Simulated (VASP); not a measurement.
# CrAuS2 (R3m) in VASP: further runs

Runs on CrAuS2. Level: LDA. Tasks: single point.

Program: VASP 6.6.1. These are calculated values, not measurements. Logs are shortened: lines on timing, memory, paths and dates and some standing lists are left out, and cuts for length are marked.

## 1. The cell of the first run

The structure is trigonal, space group R3m (No. 160). The conventional cell has a = 3.482 Å, b = 3.482 Å, c = 21.463 Å, α = 90.00°, β = 90.00°, γ = 120.00°. Within 3.1 Å of Cr (site symmetry 3m) lie 6 S at 2.37 to 2.38 Å. S (site symmetry 3m) has 1 Au at 2.31 Å and 3 Cr at 2.38 Å within 3.1 Å. S (site symmetry 3m) has 1 Au at 2.31 Å and 3 Cr at 2.37 Å within 3.0 Å. Au (site symmetry 3m) has 2 S at 2.31 Å within 3.0 Å.

## 2. Single point, LDA

INCAR

```
SYSTEM = CrAuS2
PREC = Accurate ; ENCUT = 520
EDIFF = 1E-6 ; ISMEAR = -1
SIGMA = 0.1 ; LREAL = .FALSE.
LASPH = .TRUE. ; NELM = 100
ALGO = Normal ; ISIF = 2
LWAVE = .FALSE. ; LCHARG = .FALSE.
NBANDS = 26
```

KPOINTS

```
Automatic mesh
0
G
  6 6 6
  0 0 0
```

POSCAR

```
CrAuS2
1.0
    1.7411500000      1.0052534212      7.1543333333
   -1.7411500000      1.0052534212      7.1543333333
    0.0000000000     -2.0105068424      7.1543333333
Cr S Au
1 2 1
Direct
    0.3332666667      0.3332666667      0.3332666667
    0.9403000000      0.9403000000      0.9403000000
    0.7253000000      0.7253000000      0.7253000000
    0.8327000000      0.8327000000      0.8327000000
```

Potentials or basis: VASP PAW LDA potentials, release 64 (Cr_pv, S, Au).

Run with:

```bash
$ cat potpaw_LDA.64/Cr_pv/POTCAR potpaw_LDA.64/S/POTCAR potpaw_LDA.64/Au/POTCAR > POTCAR
$ mpirun -np 1 vasp_std > vasp.out
```

OUTCAR:

```text
SYSTEM = CrAuS2
   PREC = Accurate
   ENCUT = 520
   EDIFF = 1E-6
   ISMEAR = -1
   LREAL = .FALSE.
   LASPH = .TRUE.
   NELM = 100
   ISIF = 2

 ion  position               nearest neighbor table
   1  0.333  0.333  0.333-   3 2.37   3 2.37   3 2.37   2 2.38   2 2.38   2 2.38
   2  0.940  0.940  0.940-   4 2.31   1 2.38   1 2.38   1 2.38
   3  0.725  0.725  0.725-   4 2.31   1 2.37   1 2.37   1 2.37
   4  0.833  0.833  0.833-   3 2.31   2 2.31

  LATTYP: Found a trigonal (rhomboedric) cell.
 ALAT       =     7.4314617140
 COS(alpha) =     0.8902122510

  Lattice vectors:

 A1 = (   1.7411500000,   1.0052534212,   7.1543333333)
 A2 = (  -1.7411500000,   1.0052534212,   7.1543333333)
 A3 = (   0.0000000000,  -2.0105068424,   7.1543333333)

Analysis of symmetry for initial positions (statically):
=====================================================================
 Subroutine PRICEL returns:
 Original cell was already a primitive cell.

 Routine SETGRP: Setting up the symmetry group for a
 trigonal (rhombohedral) supercell.

 Subroutine GETGRP returns: Found  6 space group operations
 (whereof  6 operations were pure point group operations)
 out of a pool of 12 trial point group operations.

The static configuration has the point symmetry C_3v.

Analysis of symmetry for dynamics (positions and initial velocities):
=====================================================================
 Subroutine PRICEL returns:
 Original cell was already a primitive cell.

 Routine SETGRP: Setting up the symmetry group for a
 trigonal (rhombohedral) supercell.

 Subroutine GETGRP returns: Found  6 space group operations
 (whereof  6 operations were pure point group operations)
 out of a pool of 12 trial point group operations.

The dynamic configuration has the point symmetry C_3v.

 Subroutine INISYM returns: Found  6 space group operations
 (whereof  6 operations are pure point group operations),
 and found     1 'primitive' translations

----------------------------------------------------------------------------------------

                                     Primitive cell
[... 82 lines left out ...]
   ions per type =               1   2   1
   NGX,Y,Z   is equivalent  to a cutoff of  12.53, 12.53, 12.53 a.u.
   NGXF,Y,Z  is equivalent  to a cutoff of  25.06, 25.06, 25.06 a.u.
 SYSTEM =  CrAuS2
   PREC   = accura    normal or accurate (medium, high low for compatibility)
   ISTART =      0    job   : 0-new  1-cont  2-samecut
   ICHARG =      2    charge: 1-file 2-atom 10-const
   ISPIN  =      1    spin polarized calculation?
   LNONCOLLINEAR =      F non collinear calculations
   LSORBIT =      F    spin-orbit coupling
   LASPH  =      T    aspherical Exc in radial PAW
   ENCUT  =  520.0 eV  38.22 Ry    6.18 a.u.  13.82 13.82 13.82*2*pi/ulx,y,z
   NELM   =    100;   NELMIN=  2; NELMDL= -5     # of ELM steps
   EDIFF  = 0.1E-05   stopping-criterion for ELM
   LREAL  =      F    real-space projection
   EDIFFG = 0.1E-04   stopping-criterion for IOM
   NSW    =      0    number of steps for IOM
   IBRION =     -1    ionic relax: 0-MD 1-quasi-New 2-CG
   NFREE  =      0    steps in history (QN), initial steepest desc. (CG)
   ISIF   =      2    stress and relaxation
   ISYM   =      2    0-nonsym 1-usesym 2-fastsym
   POTIM  = 0.5000    time-step for ionic-motion
   TEBEG  =    0.0;   TEEND  =   0.0 temperature during run
   PSTRESS=    0.0 pullay stress
   NELECT =      35.0000    total number of electrons
   NUPDOWN=      -1.0000    fix difference up-down
   EMIN   =  10.00;   EMAX   =-10.00  energy-range for DOS
   EFERMI =   0.00;   METHOD = LEGACY
   ISMEAR =    -1;   SIGMA  =   0.10  broadening in eV -4-tet -1-fermi 0-gaus
   EFERMI_NEDOS =   21; number of points for ismear=-14 and -15
   IALGO  =     38    algorithm
   IMIX   =      4    mixing-type and parameters
     AMIX     =   0.40;   BMIX     =  1.00
     AMIX_MAG =   1.60;   BMIX_MAG =  1.00
  volume/ion in A,a.u.               =      18.78       126.76
  Fermi-wavevector in a.u.,A,eV,Ry     =   1.269074  2.398201 21.912831  1.610548
  Thomas-Fermi vector in A             =   2.402134
   LORBIT       =      0    0 simple, 1 ext, 2 COOP (PROOUT), +10 PAW based schemes
   GGA     = CA    functional components
   LHFCALC =     F    Hartree Fock is set to
   AEXX    =    0.0000 exact exchange contribution
   IVDW    =     0    specifies the selected vdW correction
   LEPSILON=     F    determine dielectric tensor
   LRPA    =     F    only Hartree local field effects (RPA)
 non-spin polarized calculation
  energy-cutoff  :      520.00
  volume of cell :       75.13
 maximum number of plane-waves:      2054
   NGX = 27   NGY = 27   NGZ = 27

 number of electron      34.9999995 magnetization

 Free energy of the ion-electron system (eV)
  ---------------------------------------------------
  ext. energy  EPLUGINS =         0.00000000
  ---------------------------------------------------
  free energy    TOTEN  =       -25.43056797 eV

  energy without entropy =      -25.23594310  energy(sigma->0) =      -25.33325554

 E-fermi :   5.8007     XC(G=0): -10.9153

 val. band max:        5.7936048513   @ k =   0.5000   0.5000  -0.0000
 cond. band min:       5.8144719979   @ k =  -0.3333   0.5000   0.1667
 fundamental gap:      0.0208671465
 Fermi energy:         5.8006953764

 k-point     1 :       0.0000    0.0000    0.0000
  band No.  band energies     occupation
      1     -37.1592      2.00000
      2     -37.1592      2.00000
      3     -36.9895      2.00000
      4      -8.9237      2.00000
      5      -7.2402      2.00000
      6      -1.9375      2.00000
[... 685 lines left out ...]
     25      12.3398      0.00000
     26      12.9355      0.00000

 [... further k-points ...]
[... 5 lines left out ...]
  --------------------------------------------------------------------------------------
  -------------------------------------------------------------------------------------
  Total       -6.3097296     -6.3097296     -3.3529902      0.0000000      0.0000000      0.0000000
  in kB     -134.5516918   -134.5516918    -71.5007676      0.0000000      0.0000000      0.0000000
  external PRESSURE =    -113.5347171 kB  Pullay stress =       0.0000000 kB

 VOLUME and BASIS-vectors are now :
 -----------------------------------------------------------------------------
  energy-cutoff  :      520.00
  volume of cell :       75.13
      direct lattice vectors                 reciprocal lattice vectors
     1.741150000  1.005253421  7.154333333     0.287166528  0.165795672  0.046591809
    -1.741150000  1.005253421  7.154333333    -0.287166528  0.165795672  0.046591809
     0.000000000 -2.010506842  7.154333333     0.000000000 -0.331591344  0.046591809

 POSITION                                       TOTAL-FORCE (eV/Angst)
 -----------------------------------------------------------------------------------
      0.00000      0.00000      7.15290         0.000000     -0.000000     -0.123198
      0.00000      0.00000     20.18166         0.000000      0.000000      0.243677
      0.00000      0.00000     15.56711         0.000000     -0.000000     -0.160391
      0.00000      0.00000     17.87224         0.000000     -0.000000      0.039911
 -----------------------------------------------------------------------------------
    total drift:                               -0.000000      0.000000     -0.000268

  FREE ENERGIE OF THE ION-ELECTRON SYSTEM (eV)
  ---------------------------------------------------
  free  energy   TOTEN  =       -25.4305679734 eV

  energy  without entropy=      -25.2359431002  energy(sigma->0) =      -25.33325554
```

OSZICAR:

```text
N       E                     dE             d eps       ncg     rms          rms(c)
DAV:   1     0.271349376538E+03    0.27135E+03   -0.17617E+04  1696   0.129E+03
DAV:   2    -0.114760654709E+02   -0.28283E+03   -0.27041E+03  1752   0.330E+02
DAV:   3    -0.284133543047E+02   -0.16937E+02   -0.16576E+02  2054   0.837E+01
DAV:   4    -0.287178215434E+02   -0.30447E+00   -0.30397E+00  2006   0.117E+01
DAV:   5    -0.287268039221E+02   -0.89824E-02   -0.89815E-02  2546   0.192E+00    0.178E+01
DAV:   6    -0.349217207659E+02   -0.61949E+01   -0.48021E+01  1880   0.550E+01    0.341E+01
DAV:   7    -0.257136527501E+02    0.92081E+01   -0.27917E+01  2118   0.692E+01    0.105E+01
DAV:   8    -0.256291784123E+02    0.84474E-01   -0.21876E+00  1872   0.753E+00    0.565E+00
DAV:   9    -0.254379800848E+02    0.19120E+00   -0.52991E-01  2068   0.608E+00    0.940E-01
DAV:  10    -0.254328256936E+02    0.51544E-02   -0.31339E-02  2108   0.138E+00    0.564E-01
DAV:  11    -0.254309004432E+02    0.19253E-02   -0.70436E-03  2078   0.544E-01    0.284E-01
DAV:  12    -0.254306321993E+02    0.26824E-03   -0.59974E-04  2046   0.189E-01    0.152E-01
DAV:  13    -0.254305707692E+02    0.61430E-04   -0.20431E-04  2110   0.115E-01    0.435E-02
DAV:  14    -0.254305683474E+02    0.24218E-05   -0.32320E-05  1986   0.439E-02    0.204E-02
DAV:  15    -0.254305679734E+02    0.37394E-06   -0.76164E-07  1376   0.646E-03
   1 F= -.25430568E+02 E0= -.25333256E+02  d E =-.194625E+00
```

stdout:

```text
POSCAR found type information on POSCAR CrS Au
 POSCAR found :  3 types and       4 ions
 scaLAPACK will be used
 LDA part: xc-table for (Slater(with rela. corr.)+CA(PZ))
 , standard interpolation
 POSCAR, INCAR and KPOINTS ok, starting setup
 FFT: planning ... GRIDC
 FFT: planning ... GRID_SOFT
 FFT: planning ... GRID
 WAVECAR not read
 entering main loop
```

Wall time 2.2 min (1 thread of AMD EPYC 9R45 (Zen 5), shared host); peak memory 0.33 GiB.

What came out:

```
Free energy            : -25.4306 eV
Pressure               : -11.4 GPa
Largest force          : 0.244 eV/Å
Band gap on the k mesh : zero (an odd number of electrons rules out a gap without spin polarisation)
```

Forces in eV/Å, atoms in the order of the input:
```
Cr   0.000  0.000 -0.123
S    0.000  0.000  0.244
S    0.000  0.000 -0.160
Au   0.000  0.000  0.040
```

Stress tensor (GPa, compression positive):
```
-13.46   0.00   0.00
  0.00 -13.46   0.00
  0.00   0.00  -7.15
```

Caveat: the cell stands under tension; spin-orbit coupling is left out, which moves the levels of the heavy elements; the run has no spin polarisation. With open d or f shells a metallic result of LDA can be an artefact of self-interaction; +U or a hybrid may open a gap.

## 3. Single point, LDA

INCAR

```
PREC = Accurate
ENCUT = 520
EDIFF = 1E-6
ISMEAR = 0
SIGMA = 0.08
LREAL = F
LASPH = T
NELM = 80
ALGO = Normal
ISIF = 2
LWAVE = F
LCHARG = F
NBANDS = 26
```

KPOINTS

```
Automatic mesh
0
Gamma
  12 12 12
```

POSCAR

```
CrAuS2
1.0
   -4.9513422600     -2.4889843100     -4.9513422600
   -2.4889843100     -4.9513422600     -4.9513422600
   -4.9513422600     -4.9513422600     -2.4889843100
Cr S Au
1 2 1
Direct
    0.3332666667      0.3332666667      0.3332666667
    0.9403000000      0.9403000000      0.9403000000
    0.7253000000      0.7253000000      0.7253000000
    0.8327000000      0.8327000000      0.8327000000
```

Potentials or basis: VASP PAW LDA potentials, release 64 (Cr_pv, S, Au).

Run with:

```bash
$ cat potpaw_LDA.64/Cr_pv/POTCAR potpaw_LDA.64/S/POTCAR potpaw_LDA.64/Au/POTCAR > POTCAR
$ mpirun -np 1 vasp_std > vasp.out
```

OUTCAR:

```text
PREC = Accurate
   ENCUT = 520
   EDIFF = 1E-6
   ISMEAR = 0
   LREAL = F
   LASPH = T
   NELM = 80
   ISIF = 2

 ion  position               nearest neighbor table
   1  0.333  0.333  0.333-   3 2.37   3 2.37   3 2.37   2 2.38   2 2.38   2 2.38
   2  0.940  0.940  0.940-   4 2.31   1 2.38   1 2.38   1 2.38
   3  0.725  0.725  0.725-   4 2.31   1 2.37   1 2.37   1 2.37
   4  0.833  0.833  0.833-   3 2.31   2 2.31

  LATTYP: Found a trigonal (rhomboedric) cell.
 ALAT       =     7.4314617167
 COS(alpha) =     0.8902122506

  Lattice vectors:

 A1 = (  -4.9513422600,  -2.4889843100,  -4.9513422600)
 A2 = (  -2.4889843100,  -4.9513422600,  -4.9513422600)
 A3 = (  -4.9513422600,  -4.9513422600,  -2.4889843100)

Analysis of symmetry for initial positions (statically):
=====================================================================
 Subroutine PRICEL returns:
 Original cell was already a primitive cell.

 Routine SETGRP: Setting up the symmetry group for a
 trigonal (rhombohedral) supercell.

 Subroutine GETGRP returns: Found  6 space group operations
 (whereof  6 operations were pure point group operations)
 out of a pool of 12 trial point group operations.
[... 162 lines left out ...]
  ---------------------------------------------------
  free energy    TOTEN  =       -25.33056729 eV

  energy without entropy =      -25.30149754  energy(sigma->0) =      -25.31603242

 E-fermi :   5.8303     XC(G=0): -10.9159

 val. band max:        5.8289438462   @ k =  -0.4167   0.5000   0.1667
 cond. band min:       5.8315411397   @ k =   0.3333   0.0833  -0.0000
 fundamental gap:      0.0025972935
 Fermi energy:         5.8302748680

 k-point     1 :       0.0000    0.0000    0.0000
  band No.  band energies     occupation
      1     -37.1695      2.00000
      2     -37.1695      2.00000
      3     -37.0061      2.00000
      4      -8.9275      2.00000
      5      -7.2436      2.00000
      6      -1.9410      2.00000
[... 685 lines left out ...]
     25      12.8147      0.00000
     26      13.0416      0.00000

 [... further k-points ...]
[... 5 lines left out ...]
  --------------------------------------------------------------------------------------
  -------------------------------------------------------------------------------------
  Total       -5.4668489     -5.4668489     -5.4668489      1.0677439      1.0677439      1.0677439
  in kB     -116.5777006   -116.5777006   -116.5777006     22.7690814     22.7690814     22.7690814
  external PRESSURE =    -116.5777006 kB  Pullay stress =       0.0000000 kB

 VOLUME and BASIS-vectors are now :
 -----------------------------------------------------------------------------
  energy-cutoff  :      520.00
  volume of cell :       75.13
      direct lattice vectors                 reciprocal lattice vectors
    -4.951342260 -2.488984310 -4.951342260    -0.162271393  0.243843405 -0.162271393
    -2.488984310 -4.951342260 -4.951342260     0.243843405 -0.162271393 -0.162271393
    -4.951342260 -4.951342260 -2.488984310    -0.162271393 -0.162271393  0.243843405

 POSITION                                       TOTAL-FORCE (eV/Angst)
 -----------------------------------------------------------------------------------
     -4.12973     -4.12973     -4.12973         0.071971      0.071971      0.071971
    -11.65189    -11.65189    -11.65189        -0.139059     -0.139059     -0.139059
     -8.98768     -8.98768     -8.98768         0.089950      0.089950      0.089950
    -10.31854    -10.31854    -10.31854        -0.022861     -0.022861     -0.022861
 -----------------------------------------------------------------------------------
    total drift:                                0.000162      0.000162      0.000162

  FREE ENERGIE OF THE ION-ELECTRON SYSTEM (eV)
  ---------------------------------------------------
  free  energy   TOTEN  =       -25.3305672941 eV

  energy  without entropy=      -25.3014975423  energy(sigma->0) =      -25.31603242
```

OSZICAR:

```text
N       E                     dE             d eps       ncg     rms          rms(c)
DAV:   1     0.273799646134E+03    0.27380E+03   -0.17694E+04  9972   0.129E+03
DAV:   2    -0.112236606838E+02   -0.28502E+03   -0.27245E+03 10290   0.332E+02
DAV:   3    -0.283673717208E+02   -0.17144E+02   -0.16777E+02 12296   0.839E+01
DAV:   4    -0.286829175442E+02   -0.31555E+00   -0.31503E+00 11776   0.118E+01
DAV:   5    -0.286920603229E+02   -0.91428E-02   -0.91416E-02 14868   0.193E+00    0.179E+01
DAV:   6    -0.351067969818E+02   -0.64147E+01   -0.49389E+01 11336   0.557E+01    0.344E+01
DAV:   7    -0.256194631189E+02    0.94873E+01   -0.27925E+01 12622   0.704E+01    0.106E+01
DAV:   8    -0.255280765006E+02    0.91387E-01   -0.22768E+00 11418   0.773E+00    0.570E+00
DAV:   9    -0.253378542765E+02    0.19022E+00   -0.55333E-01 12388   0.619E+00    0.968E-01
DAV:  10    -0.253323463419E+02    0.55079E-02   -0.37038E-02 12390   0.154E+00    0.550E-01
DAV:  11    -0.253310949156E+02    0.12514E-02   -0.78756E-03 12580   0.624E-01    0.316E-01
DAV:  12    -0.253306389201E+02    0.45600E-03   -0.83612E-04 11970   0.260E-01    0.158E-01
DAV:  13    -0.253305702770E+02    0.68643E-04   -0.31590E-04 12358   0.133E-01    0.528E-02
DAV:  14    -0.253305706951E+02   -0.41816E-06   -0.33267E-05 12624   0.358E-02    0.290E-02
DAV:  15    -0.253305677525E+02    0.29426E-05   -0.41308E-06 10248   0.183E-02    0.110E-02
DAV:  16    -0.253305672941E+02    0.45843E-06   -0.13919E-06  7418   0.958E-03
   1 F= -.25330567E+02 E0= -.25316032E+02  d E =-.290698E-01
```

Run time: 15 min. Hardware: 1 thread of AMD EPYC 9R45 (Zen 5), shared host; peak memory 0.58 GiB.

Results:

```yaml
Free_energy: -25.3306 eV
Pressure: -11.7 GPa
Largest_force: 0.241 eV/Å
Band_gap_on_the_k_mesh: zero (an odd number of electrons rules out a gap without spin polarisation)
```

Forces on the atoms (eV/Å):
```
Cr   0.072  0.072  0.072
S   -0.139 -0.139 -0.139
S    0.090  0.090  0.090
Au  -0.023 -0.023 -0.023
```

Caveat: the cell stands under tension; spin-orbit coupling is left out, which moves the levels of the heavy elements; the run has no spin polarisation. Spin polarisation is off, so any magnetic state and its effect on volume and gap are missing.
